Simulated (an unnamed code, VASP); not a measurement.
**LiBr in two plane-wave programs**

Wanted: the spread between two codes on one cell, functional and k mesh. The cell is taken from a series of VASP runs on this material, whose earlier steps may have relaxed, scaled or displaced it; both programs get it as it stands.

Main program and level: unnamed code; plane waves, with VASP 6.6.1 beside it; elastic constants at LDA.

## (1) Set-up

It takes space group Fm-3m (No. 225, cubic). Conventional cell: a = 5.309 Å, b = 5.309 Å, c = 5.309 Å, α = 90.00°, β = 90.00°, γ = 90.00°. Nearest to Br lie 6 Li at 2.65 Å. Nearest to Li lie 6 Br at 2.65 Å. Farther neighbours and most contacts between anions are not listed.

As a file:

```xyz
2
Lattice="0.0000 2.6544 2.6544 2.6544 0.0000 2.6544 2.6544 2.6544 0.0000" Properties=species:S:1:pos:R:3 pbc="T T T"
Br    2.6544    2.6544    2.6544
Li    0.0000    0.0000    0.0000
```

## (2) VASP: elastic constants, LDA

Elastic constants are differences of stresses under small strains, so they test the stress and the mesh.

Lines of VASP's logs that name or quote its potential files are left out.

INCAR reads:

```
SYSTEM = LiBr
PREC = Accurate
ENCUT = 1000
EDIFF = 1E-08
NELM = 100
ISMEAR = 0
SIGMA = 0.03
LREAL = .FALSE.
ALGO = Normal
GGA = CA
NBANDS = 11
LORBIT = 11
LWAVE = .FALSE.
LCHARG = .FALSE.
KPAR = 4
IBRION = 6
NFREE = 2
POTIM = 0.015
ISIF = 3
NSW = 1
```

POSCAR reads:

```
LiBr
1.0
    0.0000000000      2.6544075579      2.6544075579
    2.6544075579      0.0000000000      2.6544075579
    2.6544075579      2.6544075579      0.0000000000
Br Li
1 1
Direct
    0.5000000000      0.5000000000      0.5000000000
    0.0000000000      0.0000000000      0.0000000000
```

KPOINTS reads:

```
Automatic mesh
0
Gamma
8 8 8
0 0 0
```

Potentials, in the order of the species: Br and Li_sv (LDA family, release 64).

Run with:

```console
$ mpirun -np 4 vasp_std
```

Numbers of over 12 decimals in the logs are rounded to 6 here.

The log of the run:

```text
[banner, memory and clock lines left out]
running    4 mpi-ranks, on    1 nodes
 distrk:  each k-point on    1 cores,    4 groups
 distr:  one band on    1 cores,    1 groups

 POSCAR found type information on POSCAR BrLi
 POSCAR found :  2 types and       2 ions
 LDA part: xc-table for (Slater(with rela. corr.)+CA(PZ))
 , standard interpolation
 POSCAR, INCAR and KPOINTS ok, starting setup
 FFT: planning ... GRIDC
 FFT: planning ... GRID_SOFT
 FFT: planning ... GRID
 WAVECAR not read
 entering main loop
       N       E                     dE             d eps       ncg     rms          rms(c)
DAV:   1     0.567223878120E+02    0.56722E+02   -0.60898E+03   638   0.134E+03
DAV:   2    -0.379437713172E+01   -0.60517E+02   -0.56397E+02   835   0.178E+02
DAV:   3    -0.732849624287E+01   -0.35341E+01   -0.35239E+01   794   0.453E+01
DAV:   4    -0.740782064552E+01   -0.79324E-01   -0.79254E-01   915   0.681E+00
DAV:   5    -0.740937359276E+01   -0.15529E-02   -0.15529E-02   797   0.838E-01    0.213E+00
DAV:   6    -0.737757667938E+01    0.31797E-01   -0.41974E-02   861   0.976E-01    0.132E+00
DAV:   7    -0.737190103085E+01    0.56756E-02   -0.22818E-02   931   0.794E-01    0.407E-01
DAV:   8    -0.737182903880E+01    0.71992E-04   -0.18844E-03   784   0.286E-01    0.499E-02
DAV:   9    -0.737182429554E+01    0.47433E-05   -0.57120E-05   839   0.527E-02    0.162E-02
DAV:  10    -0.737182791742E+01   -0.36219E-05   -0.39936E-06   777   0.147E-02    0.399E-03
DAV:  11    -0.737182790705E+01    0.10372E-07   -0.78884E-07   761   0.584E-03    0.355E-03
DAV:  12    -0.737182787168E+01    0.35375E-07   -0.11364E-07   762   0.215E-03    0.349E-04
DAV:  13    -0.737182787148E+01    0.19190E-09   -0.52429E-09   457   0.522E-04
   1 F= -.73718279E+01 E0= -.73718279E+01  d E =-.567415E-17
[... from here on, the cycles between the ionic steps are left out ...]
   2 F= -.73703950E+01 E0= -.73703950E+01  d E =-.419999E-42
   3 F= -.73699718E+01 E0= -.73699718E+01  d E =-.126646E-27
   8 F= -.73712471E+01 E0= -.73712471E+01  d E =-.914821E-15
   9 F= -.73712470E+01 E0= -.73712470E+01  d E =-.930169E-15
  10 F= -.73712471E+01 E0= -.73712471E+01  d E =-.932185E-15
  11 F= -.73712471E+01 E0= -.73712471E+01  d E =-.949140E-15
  12 F= -.73712471E+01 E0= -.73712471E+01  d E =-.931223E-15
  13 F= -.73712471E+01 E0= -.73712471E+01  d E =-.961930E-15
  14 F= -.73717249E+01 E0= -.73717249E+01  d E =-.539051E-17
  15 F= -.73717249E+01 E0= -.73717249E+01  d E =-.540174E-17
  16 F= -.73717244E+01 E0= -.73717244E+01  d E =-.539501E-17
 Finite differences progress:
  Degree of freedom:   8/  8
  Displacement:        1/  2
  Total:              15/ 16
 bond charge predicted
       N       E                     dE             d eps       ncg     rms          rms(c)
DAV:   1    -0.737116866083E+01    0.55571E-03   -0.25127E+00  1340   0.119E+01    0.145E-01
DAV:   2    -0.737174934861E+01   -0.58069E-03   -0.66606E-03  1400   0.789E-01    0.788E-02
DAV:   3    -0.737172446563E+01    0.24883E-04   -0.14709E-04  1742   0.104E-01    0.113E-02
DAV:   4    -0.737172460805E+01   -0.14242E-06   -0.81622E-06  1500   0.239E-02    0.511E-03
DAV:   5    -0.737172437084E+01    0.23722E-06   -0.73750E-07  1722   0.626E-03    0.185E-03
DAV:   6    -0.737172436778E+01    0.30560E-08   -0.12400E-07  1482   0.224E-03    0.374E-04
DAV:   7    -0.737172436756E+01    0.22078E-09   -0.39810E-09   973   0.523E-04
  17 F= -.73717244E+01 E0= -.73717244E+01  d E =-.540439E-17
 Finite differences progress:
  Degree of freedom:   8/  8
  Displacement:        2/  2
  Total:              16/ 16
```

From OUTCAR (step 2):

```text
ion  position               nearest neighbor table
   1  0.500  0.500  0.500-   2 2.65   2 2.65   2 2.65   2 2.65   2 2.65   2 2.65
   2  0.000  0.000  0.000-   1 2.65   1 2.65   1 2.65   1 2.65   1 2.65   1 2.65

  LATTYP: Found a face centered cubic cell.
 ALAT       =     5.3088151158

 Subroutine GETGRP returns: Found 48 space group operations
 (whereof 48 operations were pure point group operations)

The static configuration has the point symmetry O_h .

 Found     29 irreducible k-points:

   k-points           NKPTS =     29   k-points in BZ     NKDIM =     29   number of bands    NBANDS=     11

   dimension x,y,z NGX =    40 NGY =   40 NGZ =   40
   dimension x,y,z NGXF=    80 NGYF=   80 NGZF=   80

   ENCUT  = 1000.0 eV  73.50 Ry    8.57 a.u.   9.68  9.68  9.68*2*pi/ulx,y,z

   NELECT =      10.0000    total number of electrons

 k-points in reciprocal lattice and weights: Automatic mesh
   0.00000000  0.00000000  0.00000000       0.002
   0.12500000  0.00000000  0.00000000       0.016
   0.25000000  0.00000000  0.00000000       0.016
   0.37500000  0.00000000  0.00000000       0.016
   0.50000000  0.00000000  0.00000000       0.008
   0.12500000  0.12500000  0.00000000       0.012
   0.25000000  0.12500000  0.00000000       0.047
   0.37500000  0.12500000  0.00000000       0.047
   0.50000000  0.12500000  0.00000000       0.047
[...]
-0.37500000  0.50000000  0.12500000       0.023
  -0.25000000  0.50000000  0.25000000       0.012

 average (electrostatic) potential at core
       1 -68.7249       2 -64.9561

 E-fermi :   1.2722

 k-point     1 :       0.0000    0.0000    0.0000
  band No.  band energies     occupation
      1     -42.1053      2.00000
      2     -12.7524      2.00000
      3       1.1028      2.00000
      4       1.1031      2.00000
      5       1.1031      2.00000
      6       6.2723      0.00000
      7      11.5358      0.00000
      8      11.5358      0.00000
      9      11.5373      0.00000
     10      13.4921      0.00000
    ...

 k-point     2 :       0.1250    0.0000    0.0000
  band No.  band energies     occupation
      1     -42.1050      2.00000
      2     -12.6713      2.00000
      3       0.4045      2.00000
      4       1.0510      2.00000
      5       1.0512      2.00000
      6       6.8152      0.00000
      7      10.8070      0.00000
      8      11.3892      0.00000
      9      11.3908      0.00000
     10      12.5529      0.00000
    ...

 k-point     3 :       0.2500    0.0000    0.0000
  band No.  band energies     occupation
      1     -42.1042      2.00000
      2     -12.4633      2.00000
      3      -0.8845      2.00000
      4       0.9345      2.00000
      5       0.9347      2.00000
      6       7.1008      0.00000
      7      10.1874      0.00000
      8      10.1881      0.00000
      9      11.1104      0.00000
     10      13.5611      0.00000
    ...

  Total        0.0095313      0.0072163      0.0072163      0.0000000     -0.0000000      0.0000000
  in kB        0.4082520      0.3090934      0.3090934      0.0000000     -0.0000000      0.0000000
  external PRESSURE =       0.3421463 kB  Pullay stress =       0.0000000 kB

  energy-cutoff  :     1000.00
  volume of cell :       37.41
      direct lattice vectors                 reciprocal lattice vectors
     0.000000000  2.654407558  2.654407558    -0.188365949  0.188365949  0.188365949
     2.654407558  0.000000000  2.654407558     0.188365949 -0.188365949  0.188365949
     2.654407558  2.654407558  0.000000000     0.188365949  0.188365949 -0.188365949

 POSITION                                       TOTAL-FORCE (eV/Angst)
 -----------------------------------------------------------------------------------
      2.65441      2.65441      2.65441        -0.013716      0.000000      0.000000
     -0.01500      0.00000      0.00000         0.013716      0.000000      0.000000
 -----------------------------------------------------------------------------------
    total drift:                                0.000028     -0.000000     -0.000000

  FREE ENERGIE OF THE ION-ELECTRON SYSTEM (eV)
  ---------------------------------------------------
  free  energy   TOTEN  =        -7.3717243676 eV

  energy  without entropy=       -7.3717243676  energy(sigma->0) =       -7.37172437

  SYMMETRIZED ELASTIC MODULI (kBar)
 Direction    XX          YY          ZZ          XY          YZ          ZX
 --------------------------------------------------------------------------------
 XX         625.8477    189.5193    189.5193      0.0000      0.0000     -0.0000
 YY         189.5193    625.8477    189.5193      0.0000     -0.0000      0.0000
 ZZ         189.5193    189.5193    625.8477     -0.0000      0.0000      0.0000
 XY           0.0000      0.0000     -0.0000    222.2937      0.0000      0.0000
 YZ           0.0000     -0.0000      0.0000      0.0000    222.2937      0.0000
 ZX          -0.0000      0.0000      0.0000      0.0000      0.0000    222.2937
 --------------------------------------------------------------------------------

 Eigenvectors and eigenvalues of the dynamical matrix
 ----------------------------------------------------

   1 f  =    5.891796 THz    37.019248 2PiTHz  196.529169 cm-1    24.366500 meV
             X         Y         Z           dx          dy          dz
      2.654408  2.654408  2.654408     0.000000    0.283872    0.000000
      0.000000  0.000000  0.000000     0.000000   -0.958862    0.000000

   2 f  =    5.891796 THz    37.019248 2PiTHz  196.529169 cm-1    24.366500 meV
             X         Y         Z           dx          dy          dz
      2.654408  2.654408  2.654408     0.000000    0.000000   -0.283872
      0.000000  0.000000  0.000000     0.000000    0.000000    0.958862

   3 f  =    5.891796 THz    37.019248 2PiTHz  196.529169 cm-1    24.366500 meV
             X         Y         Z           dx          dy          dz
      2.654408  2.654408  2.654408     0.283872    0.000000   -0.000000
      0.000000  0.000000  0.000000    -0.958862    0.000000   -0.000000

   4 f/i=    0.000768 THz     0.004826 2PiTHz    0.025619 cm-1     0.003176 meV
             X         Y         Z           dx          dy          dz
      2.654408  2.654408  2.654408    -0.401939    0.766381   -0.412944
      0.000000  0.000000  0.000000    -0.118994    0.226888   -0.122252

   5 f/i=    0.000768 THz     0.004826 2PiTHz    0.025619 cm-1     0.003176 meV
             X         Y         Z           dx          dy          dz
      2.654408  2.654408  2.654408     0.870550    0.352666   -0.192838
      0.000000  0.000000  0.000000     0.257727    0.104407   -0.057090

   6 f/i=    0.000768 THz     0.004826 2PiTHz    0.025619 cm-1     0.003176 meV
             X         Y         Z           dx          dy          dz
      2.654408  2.654408  2.654408     0.002248    0.455745    0.843628
      0.000000  0.000000  0.000000     0.000666    0.134924    0.249757

 ELASTIC MODULI CONTR FROM IONIC RELAXATION (kBar)
 Direction    XX          YY          ZZ          XY          YZ          ZX
 --------------------------------------------------------------------------------
 XX           0.0000      0.0000      0.0000      0.0000      0.0000      0.0000
 YY           0.0000      0.0000      0.0000      0.0000      0.0000      0.0000
 ZZ           0.0000      0.0000      0.0000      0.0000      0.0000      0.0000
 XY           0.0000      0.0000      0.0000      0.0000      0.0000      0.0000
 YZ           0.0000      0.0000      0.0000      0.0000      0.0000      0.0000
 ZX           0.0000      0.0000      0.0000      0.0000      0.0000      0.0000
 --------------------------------------------------------------------------------

 TOTAL ELASTIC MODULI (kBar)
 Direction    XX          YY          ZZ          XY          YZ          ZX
 --------------------------------------------------------------------------------
 XX         625.8477    189.5193    189.5193      0.0000      0.0000     -0.0000
 YY         189.5193    625.8477    189.5193      0.0000     -0.0000      0.0000
 ZZ         189.5193    189.5193    625.8477     -0.0000      0.0000      0.0000
 XY           0.0000      0.0000     -0.0000    222.2937      0.0000      0.0000
 YZ           0.0000     -0.0000      0.0000      0.0000    222.2937      0.0000
 ZX          -0.0000      0.0000      0.0000      0.0000      0.0000    222.2937
 --------------------------------------------------------------------------------

 total charge
# of ion       s       p       d       tot
------------------------------------------
    1        1.603   3.311   0.007   4.921
    2        2.009   0.053   0.000   2.061
--------------------------------------------------
tot          3.611   3.363   0.007   6.982

[... 3 further parts left out ...]
```

(Part 1 of 2 ends here.)

[Lines on the potential files, build, host, timing and source positions are cut from VASP's logs without a mark.]

[Logs are printed without paths, hosts, clocks, repeated set-up lines and the standing remarks that a program may print on its own settings, such as how far it seeks lower states.]

[Hosts, paths, dates, database ids (printed as entryN), source tags and the programs' standing remarks are cut or masked in the printed files.]
